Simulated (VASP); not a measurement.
## AgGeI3: structure and properties in VASP

Aim: relax AgGeI3, then compute properties on the relaxed cell. The steps: rough relaxation of the start cell, relaxing cell and atoms (PBE), second relaxation, density, ELF and potential (PBE), band structure (PBE), density of states (PBE), field gradients at the nuclei (PBE), optical spectrum (PBE) and density of states (PBE), changed input. The cell is invented: it takes the structure of a Materials Project entry for CsGeBr3 (space group 160 there), with some of its atoms replaced by other elements, volume scaled by an estimate. It may not be a known or stable phase. Left out of this account: 1 further run (dielectric: a response that the mesh can't converge at so small a gap).

Program: VASP 6.6.1. Level of theory: PBE; plane waves and PAW (I, Ag, Ge_d); invented cell. Results are calculated unless marked as measured.

Most raw output is cut from this account.

## Step 1: The structure

Before any relaxation, the start is as follows. The structure is trigonal, space group R3m (No. 160). Conventional cell: a = 8.098 Å, b = 8.098 Å, c = 10.206 Å, α = 90.00°, β = 90.00°, γ = 120.00°. I has 2 Ge at 2.60 to 3.20 Å nearest. Nearest to Ag lie 12 I at 4.05 to 4.17 Å. Nearest to Ge lie 6 I at 2.60 to 3.20 Å. It derives from CsGeBr3. it takes the structure of a Materials Project entry for CsGeBr3 (space group 160 there), with some of its atoms replaced by other elements, volume scaled by an estimate. Farther neighbours and most contacts between anions are not listed.

Coordinates:

```cif
data_structure
_symmetry_space_group_name_H-M 'R3m:H'
_symmetry_Int_Tables_number 160
_cell_length_a 8.0983
_cell_length_b 8.0983
_cell_length_c 10.2062
_cell_angle_alpha 90.000
_cell_angle_beta 90.000
_cell_angle_gamma 120.000
_cell_volume 579.68
loop_
_atom_site_label
_atom_site_type_symbol
_atom_site_symmetry_multiplicity
_atom_site_Wyckoff_symbol
_atom_site_fract_x
_atom_site_fract_y
_atom_site_fract_z
_atom_site_occupancy
I1 I 9 b 0.01546 0.50773 0.01320 1
Ag1 Ag 3 a 0.33333 0.66667 0.66797 1
Ge1 Ge 3 a 0.33333 0.66667 0.14375 1
```

## Step 2: Rough relaxation of the start cell

The start is only an estimate, so a cheap relaxation brings it near a minimum before any careful run. PBE, the usual starting point, adds the gradient of the density.

The input, INCAR:

```
SYSTEM = AgGeI3
PREC = Normal
ENCUT = 410
EDIFF = 1E-05
NELM = 60
ISMEAR = -1
SIGMA = 0.05
LREAL = .FALSE.
ALGO = Fast
GGA = PE
NBANDS = 29
LORBIT = 11
LWAVE = .FALSE.
LCHARG = .FALSE.
KPAR = 2
IBRION = 2
NSW = 40
ISIF = 3
EDIFFG = -0.04
```

The input, POSCAR:

```
AgGeI3
1.0
    4.0491560000      2.3377810000      3.4020780000
   -4.0491560000      2.3377810000      3.4020780000
    0.0000000000     -4.6755620000      3.4020780000
I Ag Ge
3 1 1
Direct
    0.0286681300      0.5054724600      0.5054724600
    0.5054724600      0.5054724600      0.0286681300
    0.5054724600      0.0286681300      0.5054724600
    0.0013040400      0.0013040400      0.0013040400
    0.4770829100      0.4770829100      0.4770829100
```

The input, KPOINTS:

```
Automatic mesh
0
Gamma
3 3 3
0 0 0
```

Potentials, in the order of the species: I, Ag and Ge_d (PBE family, release 64).

On the command line:

```
> mpirun -np 2 vasp_std
```

It took 3.5 min on 2 MPI ranks of AMD EPYC 7R43, shared host; peak memory 0.31 GiB.

The relaxation used up its NSW steps before forces and stress met EDIFFG.

The next step goes on from the cell that it reached.

## Step 3: Relaxing cell and atoms (PBE)

Properties are meant for the cell that this level of theory prefers, so cell and atoms are relaxed first (ISIF = 3) until forces and stress are small; EDIFFG sets the threshold.

The input, INCAR:

```
SYSTEM = AgGeI3
PREC = Accurate
ENCUT = 410
EDIFF = 1E-06
NELM = 100
ISMEAR = -1
SIGMA = 0.05
LREAL = .FALSE.
ALGO = Normal
GGA = PE
NBANDS = 29
LORBIT = 11
LWAVE = .FALSE.
LCHARG = .FALSE.
KPAR = 2
IBRION = 2
NSW = 60
ISIF = 3
EDIFFG = -0.01
```

The input, POSCAR:

```
AgGeI3
1.0
    4.4015527837      2.5412373111      3.5250721956
   -4.4015527837      2.5412373111      3.5250721956
    0.0000000000     -5.0824746222      3.5250721956
I Ag Ge
3 1 1
Direct
    0.0620499914      0.5443238561      0.5443238558
    0.5443238558      0.5443238558      0.0620499918
    0.5443238561      0.0620499914      0.5443238558
    0.8091436598      0.8091436598      0.8091436598
    0.5581586369      0.5581586369      0.5581586369
```

The input, KPOINTS:

```
Automatic mesh
0
Gamma
4 4 4
0 0 0
```

On the command line:

```
> mpirun -np 2 vasp_std
```

Wall time 19 min (2 MPI ranks); peak memory 0.55 GiB.

The relaxation used up its NSW steps before forces and stress met EDIFFG.

## Step 4: Second relaxation

A relaxation keeps the plane waves of the cell it began with, so it is repeated from the new cell, on a basis made for it.

INCAR is that of step 3.

The input, POSCAR:

```
AgGeI3
1.0
    4.3662874811      2.5208768941      3.9502801021
   -4.3662874811      2.5208768941      3.9502801021
    0.0000000000     -5.0417537882      3.9502801021
I Ag Ge
3 1 1
Direct
    0.0940324862      0.5546694050      0.5546694047
    0.5546694047      0.5546694047      0.0940324866
    0.5546694050      0.0940324862      0.5546694047
    0.7870118265      0.7870118265      0.7870118265
    0.5276168777      0.5276168777      0.5276168777
```

KPOINTS is that of step 3.

On the command line:

```
> mpirun -np 2 vasp_std
```

It took 75 s on 2 MPI ranks; peak memory 0.55 GiB; 2.5 min of CPU time.

The gap is read on the k-mesh alone, so it is an upper bound where the band edges lie off the mesh. The run keeps the 6 symmetry operations of its start, so it cannot find a distortion of lower symmetry.

Relaxation path:

| step | energy less that of the first step (eV) | largest force (eV/Å) | pressure (GPa) | volume (Å³) |
| --- | --- | --- | --- | --- |
| 1 | 0.0000 | 0.0129 | 0.04 | 260.88 |
| 2 | -0.0001 | 0.0109 | -0.02 | 261.34 |
| 3 | -0.0001 | 0.0128 | 0.00 | 261.31 |
| 4 | -0.0001 | 0.0104 | 0.01 | 261.33 |
| 5 | -0.0001 | 0.0098 | 0.00 | 261.39 |

| conventional cell, symmetrised | before | after | change |
| --- | --- | --- | --- |
| a (Å) | 8.733 | 8.735 | +0.0 % |
| b (Å) | 8.733 | 8.735 | +0.0 % |
| c (Å) | 11.851 | 11.866 | +0.1 % |
| volume (Å³/atom) | 52.18 | 52.28 | +0.2 % |

Final coordinates:

```
I Ag Ge
1.0
     4.36774    2.52171    3.95538
    -4.36774    2.52171    3.95538
     0.00000   -5.04343    3.95538
I Ag Ge
3 1 1
Direct
  0.09393 0.55475 0.55475
  0.55475 0.55475 0.09393
  0.55475 0.09393 0.55475
  0.78693 0.78693 0.78693
  0.52764 0.52764 0.52764
```

Numbers from this step:

| Quantity | Value |
| --- | --- |
| electrons | 46 |
| bands | 29 |
| irreducible k-points | 13 |
| symmetry operations | 6 |
| free energy (TOTEN) | -12.71 eV |
| Fermi energy | 0.1626 eV |
| pressure | 0.003654 GPa |
| metallic | no |
| valence top at k | 0.5, 0.5, 0.5 |
| conduction bottom at k | 0.5, 0.5, 0.5 |
| least direct gap at k | 0.5, 0.5, 0.5 |
| SCF cycles over all ionic steps | 32 |
| gap on the k-mesh | 0.5986 eV |
| least direct gap on the k-mesh | 0.5986 eV |

It ends with a largest force of 0.010 eV/Å and a pressure of 0.00 GPa.

## Step 5: Density, ELF and potential (PBE)

The relaxed cell gets a fresh self-consistent run, on a basis set for its own volume, to fix the density and to check the remaining stress.

INCAR, as its differences from that of step 4:

```diff
@@ -13,7 +13,5 @@
 LWAVE = .FALSE.
-LCHARG = .FALSE.
-KPAR = 2
-IBRION = 2
-NSW = 60
-ISIF = 3
-EDIFFG = -0.01
+LCHARG = .TRUE.
+ISIF = 2
+LELF = .TRUE.
+LVHAR = .TRUE.
```

The input, POSCAR:

```
AgGeI3
1.0
    4.3677381559      2.5217144412      3.9553769861
   -4.3677381559      2.5217144412      3.9553769861
    0.0000000000     -5.0434288825      3.9553769861
I Ag Ge
3 1 1
Direct
    0.0939334019      0.5547459791      0.5547459788
    0.5547459788      0.5547459788      0.0939334023
    0.5547459791      0.0939334019      0.5547459788
    0.7869315498      0.7869315498      0.7869315498
    0.5276430904      0.5276430904      0.5276430904
```

KPOINTS is that of step 4.

On the command line:

```
> mpirun -np 2 vasp_std
```

The job ended after 35 s (2 MPI ranks; peak memory 0.39 GiB; 69 s of CPU time).

Numbers from this step:

| Item | Value |
| --- | --- |
| SCF cycles | 15 |
| bands | 30 |
| Fermi energy | 0.1627 eV |
| pressure | 0.009508 GPa |

Valence electrons inside each PAW sphere by angular momentum. Sphere charges, by row:

| atom | s (e) | p (e) | d (e) | tot (e) |
| --- | --- | --- | --- | --- |
| I1 | 1.51 | 2.755 | 0.018 | 4.284 |
| I2 | 1.51 | 2.755 | 0.018 | 4.284 |
| I3 | 1.51 | 2.755 | 0.018 | 4.284 |
| Ag4 | 0.305 | 0.184 | 9.284 | 9.772 |
| Ge5 | 1.334 | 0.721 | 10.01 | 12.06 |

Electrostatic potential energy in the ac plane of the cell as run, not the conventional one, at fractional y = 0.528, with atoms of I and Ge within 0.2 Å of it. With pseudopotentials it is smooth inside the atoms' cores, unlike the true potential.

Values in eV, 9 rows by 16 columns, each cell a mean:
```
  5   6   6   6   5   5   3  -2 -12 -16  -8   0   3   4   5   5
  4   4   4   5   5   5   4   3   3   3   3   3   4   4   4   4
-15 -24 -18  -4   2   3   1  -3  -5  -3   1   3   4   4   2  -2
-73 -87 -82 -48  -7  -2 -13 -37 -47 -40 -18  -1   3   3  -1 -23
-53 -75 -72 -41  -7  -2 -14 -41 -53 -48 -26  -3   2   3   1 -12
 -1  -8  -7  -1   2   2   0  -7 -14 -12  -4   1   4   4   4   3
  5   5   5   5   5   4   1  -6 -16 -16  -6   1   4   5   5   5
  6   6   6   6   5   3  -9 -50 -80 -81 -57 -14   2   5   6   6
  6   6   6   6   5   3  -6 -45 -78 -83 -63 -18   1   5   5   6
```
Columns run along a (6.4 Å; values clipped at the 3rd and 97th percentile), rows up along c (6.4 Å). Atoms in or near the plane, at fractional coordinates: I at (0.09, 0.55), I at (0.55, 0.09), Ge at (0.53, 0.53).

ELF in the ac plane of the cell as run, not the conventional one, at fractional y = 0.528, with atoms of I and Ge within 0.2 Å of it. It is the smooth field of the valence electrons, not physical close to the nuclei.

Ten even steps from '0' (0.00) to '9' (0.91), each cell a mean:
```
000002789999874100
111000256776531000
455410011222111012
788751001111101124
999974234554211147
999986445666521268
877887554456631379
876887553435641379
998887443235541279
999985334445420169
999863124454310038
787520135676420014
343101478888863000
000003799889986200
000016999768998510
000037999868998510
000016999989997310
```
Columns run along a (6.4 Å), rows up along c (6.4 Å). Atoms in or near the plane, at fractional coordinates: I at (0.09, 0.55), I at (0.55, 0.09), Ge at (0.53, 0.53).

Valence density in the ac plane of the cell as run, not the conventional one, at fractional y = 0.528, with atoms of I and Ge within 0.2 Å of it. It is the smooth field of the valence electrons, not physical close to the nuclei.

Ten steps, logarithmic in the rise over the least value, from '0' (0 e/Å³) to '9' (15 e/Å³), each cell a mean:
```
111111223333322211
111111122232222211
222111112222222222
222222122222222222
333322222222222222
444332223443222223
322333346875322233
310343358996322233
433433347996322223
344332235664222223
233322223333221122
222222222333221112
111112223333322111
111112234434322111
111112234213432211
111112234203432211
111112234334432211
```
Columns run along a (6.4 Å), rows up along c (6.4 Å). Atoms in or near the plane, at fractional coordinates: I at (0.09, 0.55), I at (0.55, 0.09), Ge at (0.53, 0.53).

In this run the pressure is 0.01 GPa, small enough to go on.

## Step 6: Band structure (PBE)

The mesh alone shows little of the dispersion and can miss band extrema, so KPOINTS_OPT adds a path through the symmetry points after the self-consistent cycle.

The input, INCAR:

```
SYSTEM = AgGeI3
PREC = Accurate
ENCUT = 410
EDIFF = 1E-06
NELM = 100
ISMEAR = -1
SIGMA = 0.05
LREAL = .FALSE.
ALGO = Normal
GGA = PE
NBANDS = 38
LORBIT = 11
LWAVE = .FALSE.
LCHARG = .FALSE.
KPAR = 2
```

POSCAR is that of step 5.

KPOINTS is that of step 5.

The input, KPOINTS_OPT:

```
Line mode
16
Line-mode
Reciprocal
  0.00000000   0.00000000   0.00000000 GAMMA
  0.50000000   0.00000000   0.00000000 L

  0.50000000   0.00000000   0.00000000 L
  0.50000000   0.43763890  -0.43763890 B1

  0.56236110   0.50000000   0.43763890 B
  0.50000000   0.50000000   0.50000000 Z

  0.50000000   0.50000000   0.50000000 Z
  0.00000000   0.00000000   0.00000000 GAMMA

  0.00000000   0.00000000   0.00000000 GAMMA
  0.46881945   0.00000000  -0.46881945 X

  0.53118055   0.46881945   0.00000000 Q
  0.50000000   0.50000000   0.00000000 F

  0.50000000   0.50000000   0.00000000 F
  0.53118055   0.53118055   0.43763890 P1

  0.53118055   0.53118055   0.43763890 P1
  0.50000000   0.50000000   0.50000000 Z

  0.50000000   0.00000000   0.00000000 L
  0.56236110   0.46881945   0.46881945 P
```

On the command line:

```
> mpirun -np 2 vasp_std
```

Elapsed: 4.4 min, on 2 MPI ranks; peak memory 0.61 GiB; 8.8 min of CPU time.

Spin-orbit coupling is off here; with elements this heavy it splits and shifts levels by tenths of an eV or more.

Numbers from this step:

```
SCF cycles                        : 14
bands                             : 38
Fermi energy                      : 0.1628 eV
pressure                          : 0.004128 GPa
least gap on mesh and path        : 0.5984 eV
least direct gap on mesh and path : 0.5985 eV
```

The electronic bands at the labelled points (eV, zero at the valence-band top; v1 is the highest filled band, c1 the lowest empty one):

| point | v4 | v3 | v2 | v1 | c1 | c2 | c3 | c4 |
| --- | --- | --- | --- | --- | --- | --- | --- | --- |
| Γ | -0.84 | -0.64 | -0.36 | -0.36 | 2.56 | 4.09 | 4.57 | 4.57 |
| 0.53 of the way | -0.87 | -0.82 | -0.60 | -0.38 | 2.94 | 3.41 | 4.34 | 4.60 |
| L | -1.04 | -1.01 | -0.55 | -0.39 | 2.29 | 3.49 | 4.40 | 4.62 |
| 0.47 of the way | -0.98 | -0.80 | -0.42 | -0.37 | 2.01 | 3.38 | 3.66 | 3.98 |
| B1 | -0.41 | -0.34 | -0.18 | -0.02 | 0.80 | 2.13 | 2.20 | 3.70 |
| jump to B | -0.41 | -0.34 | -0.18 | -0.02 | 0.80 | 2.13 | 2.20 | 3.70 |
| 0.47 of the way | -0.37 | -0.24 | -0.18 | -0.01 | 0.66 | 2.09 | 2.11 | 3.68 |
| Z | -0.35 | -0.19 | -0.19 | 0.00 | 0.60 | 2.08 | 2.08 | 3.67 |
| 0.47 of the way | -0.96 | -0.48 | -0.28 | -0.28 | 2.05 | 3.18 | 3.18 | 3.90 |
| Γ | -0.84 | -0.64 | -0.36 | -0.36 | 2.56 | 4.09 | 4.57 | 4.57 |
| 0.53 of the way | -1.06 | -0.81 | -0.56 | -0.48 | 3.12 | 3.39 | 3.71 | 4.49 |
| X | -1.13 | -0.98 | -0.24 | -0.18 | 1.63 | 2.38 | 3.90 | 4.44 |
| jump to Q | -1.13 | -0.98 | -0.24 | -0.18 | 1.63 | 2.38 | 3.90 | 4.44 |
| 0.53 of the way | -1.12 | -0.99 | -0.23 | -0.17 | 1.60 | 2.36 | 3.90 | 4.44 |
| F | -1.12 | -0.99 | -0.23 | -0.17 | 1.59 | 2.35 | 3.90 | 4.44 |
| 0.47 of the way | -0.77 | -0.73 | -0.18 | -0.17 | 1.41 | 2.27 | 3.39 | 3.91 |
| P1 | -0.39 | -0.31 | -0.18 | -0.02 | 0.76 | 2.12 | 2.17 | 3.69 |
| 0.53 of the way | -0.36 | -0.22 | -0.18 | 0.00 | 0.64 | 2.09 | 2.10 | 3.67 |
| Z | -0.35 | -0.19 | -0.19 | 0.00 | 0.60 | 2.08 | 2.08 | 3.67 |
| jump to L | -1.04 | -1.01 | -0.55 | -0.39 | 2.29 | 3.49 | 4.40 | 4.62 |
| 0.53 of the way | -0.83 | -0.62 | -0.40 | -0.27 | 1.86 | 2.85 | 3.29 | 3.93 |
| P | -0.39 | -0.31 | -0.18 | -0.02 | 0.76 | 2.12 | 2.17 | 3.69 |

Of the projections kept (I, Ag, Ge), the largest for each band there; the rest of the weight can lie on other orbitals:

| point | v4 | v3 | v2 | v1 | c1 | c2 | c3 | c4 |
| --- | --- | --- | --- | --- | --- | --- | --- | --- |
| Γ | I 0.74 | I 1.00 | I 0.70 | I 0.70 | Ag 0.59 | Ge 0.48 | Ge 0.60 | Ge 0.60 |
| L | I 0.91 | I 0.79 | I 0.64 | I 0.77 | Ge 0.61 | Ag 0.50 | Ge 0.46 | Ge 0.57 |
| B1 | I 0.96 | I 0.70 | I 0.77 | I 0.59 | Ge 0.44 | Ge 0.63 | Ge 0.63 | Ag 0.60 |
| B | I 0.96 | I 0.70 | I 0.77 | I 0.59 | Ge 0.44 | Ge 0.63 | Ge 0.63 | Ag 0.60 |
| Z | I 1.00 | I 0.74 | I 0.74 | I 0.60 | Ge 0.52 | Ge 0.64 | Ge 0.64 | Ag 0.61 |
| Γ | I 0.74 | I 1.00 | I 0.70 | I 0.70 | Ag 0.59 | Ge 0.48 | Ge 0.60 | Ge 0.60 |

The path finds the gap of the mesh within 0.02 eV, so the mesh comes close to both band edges.

## Step 7: Density of states (PBE)

Here the states are counted by energy and projected on the atoms. The mesh is finer than in the run before.

INCAR, as its differences from that of step 6:

```diff
@@ -5,3 +5,3 @@
 NELM = 100
-ISMEAR = -1
+ISMEAR = -5
 SIGMA = 0.05
@@ -15 +15,2 @@
 KPAR = 2
+NEDOS = 2001
```

POSCAR is that of step 6.

The input, KPOINTS:

```
Automatic mesh
0
Gamma
5 5 5
0 0 0
```

On the command line:

```
> mpirun -np 2 vasp_std
```

Elapsed: 54 s, on 2 MPI ranks; peak memory 0.61 GiB.

This step gave:

* irreducible k-points: 19
* free energy (TOTEN): -12.73 eV
* Fermi energy: -0.2796 eV
* pressure: -0.04834 GPa
* valence top at k: -0.4, 0.4, 0.4
* conduction bottom at k: 0.4, 0.4, 0.4
* least direct gap at k: -0.4, 0.4, 0.4
* gap on the k-mesh: 1.287 eV
* least direct gap on the k-mesh: 1.354 eV

The density of states has structure finer than the step of the table below, so its rows give means over 1 eV, whole bins alone (the curve runs from -12.0 to 6.34 eV). Peaks (eV: height): total -11.5: 38.3, -3.5: 18.2, -3.3: 38.4, -2.9: 36.6; Ag d -3.3: 21.6, -2.9: 30.5; I p -3.3: 6.29, -1.0: 5.61, -0.7: 6.14, -0.2: 7.14; Ge p -3.6: 1.02, 3.6: 0.936, 4.0: 1.12, 4.6: 1.02; Ag s -3.6: 0.549, -3.3: 1.06, 3.6: 0.355, 4.0: 0.536.

States under -12.0 eV and over 6.3 eV are left out; flat bands give spikes narrower than the energy grid, so sums over such rows miss the true count of states. The density of states by energy, zero at the valence-band top; means over each step; 7 of 8 lines; values in states/eV/cell:

| energy (eV) | total | Ag d | I p | Ge p | Ag s | Ge s | Ag p |
| --- | --- | --- | --- | --- | --- | --- | --- |
| -11 | 4.00 | 0.0187 | 0.00220 | 0.0197 | 0.0105 | 5.7e-4 | 0.0109 |
| -10 | 0 | 0 | 0 | 0 | 0 | 0 | 0 |
| -9 | 0 | 0 | 0 | 0 | 0 | 0 | 0 |
| -8 | 0.0782 | 3.5e-4 | 0.00697 | 9.0e-5 | 9.9e-4 | 0.0363 | 2.8e-4 |
| -7 | 1.93 | 0.0267 | 0.156 | 0.00356 | 0.00947 | 0.928 | 0.00677 |
| -6 | 0 | 0 | 0 | 0 | 0 | 0 | 0 |
| -5 | 0 | 0 | 0 | 0 | 0 | 0 | 0 |
| -4 | 2.10 | 0.772 | 0.461 | 0.107 | 0.0441 | 0.0142 | 0.0146 |
| -3 | 10.8 | 7.34 | 1.13 | 0.163 | 0.0969 | 0.0553 | 0.0184 |
| -2 | 4.74 | 1.40 | 1.23 | 0.227 | 0.0734 | 0.0303 | 0.0254 |
| -1 | 7.55 | 0.500 | 3.40 | 0.0992 | 0.0509 | 0.0317 | 0.0757 |
| 0 | 4.40 | 0.492 | 1.99 | 0.0900 | 0.0141 | 0.137 | 0.0281 |
| 1 | 0.0631 | 0.00217 | 0.00757 | 0.0129 | 0.00549 | 0.00267 | 0.00101 |
| 2 | 1.22 | 0.0350 | 0.147 | 0.284 | 0.0629 | 0.0389 | 0.0255 |
| 3 | 2.21 | 0.0302 | 0.266 | 0.521 | 0.129 | 0.0193 | 0.0285 |
| 4 | 3.84 | 0.0320 | 0.621 | 0.733 | 0.237 | 0.0270 | 0.0990 |
| 5 | 0.841 | 0.00574 | 0.150 | 0.189 | 0.0217 | 0.00262 | 0.0163 |

The gap on this mesh is 1.29 eV, over the 0.60 eV of the band run, since this mesh misses a band edge. In the top eV of the valence band the largest shares in the PAW spheres are I p 45 % and Ag d 10 %; in the lowest eV of the conduction band, Ge p 23 %, I p 12 % and Ag s 6 %. The rest lies in smaller channels or between the spheres.

## Step 8: Field gradients at the nuclei (PBE)

Field gradients probe how far the charge around each nucleus departs from cubic symmetry; LASPH keeps the non-spherical terms inside the spheres.

The input, INCAR:

```
SYSTEM = AgGeI3
PREC = Accurate
ENCUT = 410
EDIFF = 1E-07
NELM = 100
ISMEAR = -1
SIGMA = 0.05
LREAL = .FALSE.
ALGO = Normal
GGA = PE
NBANDS = 29
LORBIT = 11
LWAVE = .FALSE.
LCHARG = .FALSE.
KPAR = 2
LEFG = .TRUE.
LASPH = .TRUE.
```

POSCAR is that of step 7.

The input, KPOINTS:

```
Automatic mesh
0
Gamma
3 3 3
0 0 0
```

On the command line:

```
> mpirun -np 2 vasp_std
```

It took 21 s on 2 MPI ranks; peak memory 0.48 GiB; 41 s of CPU time.

The atoms bear forces, and field gradients depend strongly on their positions.

A gap read on the k-mesh alone can miss the band edges.

Numbers from this step:

```
SCF cycles                     : 16
bands                          : 29
irreducible k-points           : 6
free energy (TOTEN)            : -12.78 eV
Fermi energy                   : 0.6047 eV
pressure                       : -0.1453 GPa
valence top at k               : -0.3333, 0.3333, 0.3333
conduction bottom at k         : 0.3333, 0.3333, 0.3333
least direct gap at k          : 0.3333, 0.3333, 0.3333
gap on the k-mesh              : 1.859 eV
least direct gap on the k-mesh : 1.886 eV
```

Electric field gradients, by row:

| atom | Vxx (V/Å²) | Vyy (V/Å²) | Vzz (V/Å²) | asymmetry |
| --- | --- | --- | --- | --- |
| I1 | -440.2 | -142.7 | 582.9 | 0.51 |
| I2 | -440.2 | -142.7 | 582.9 | 0.51 |
| I3 | -440.2 | -142.7 | 582.9 | 0.51 |
| Ag4 | -58.01 | -58.01 | 116 | 0 |
| Ge5 | 17.18 | 17.17 | -34.35 | 0 |

Force by atom:

| atom | x (eV/Å) | y (eV/Å) | z (eV/Å) | size |
| --- | --- | --- | --- | --- |
| I1 | -0.0331 | -0.0191 | -0.0116 | 0.0400 |
| I2 | 0.0000 | 0.0382 | -0.0116 | 0.0400 |
| I3 | 0.0331 | -0.0191 | -0.0116 | 0.0400 |
| Ag4 | 0.0000 | 0.0000 | -0.0469 | 0.0469 |
| Ge5 | 0.0000 | 0.0000 | 0.0818 | 0.0818 |

The largest gradient, 582.89 V/Å², sits on I1 and like sites; times the quadrupole moment of a nucleus that has one, it gives the coupling that NMR and NQR see.

(Continued in part 2 of 2.)

[Lines on the potential files, build, host, timing and source positions are cut from VASP's logs without a mark.]

[Logs are printed without paths, hosts, clocks, repeated set-up lines and the standing remarks that a program may print on its own settings, such as how far it seeks lower states.]

[Hosts, paths, dates, database ids (printed as entryN), source tags and the programs' standing remarks are cut or masked in the printed files.]

[A measured line is paired with the nearest computed mode of its activity, which favours agreement.]

[In band tables of VASP the shares of atoms and orbitals are scaled to a sum of 1 inside the atoms' spheres.]
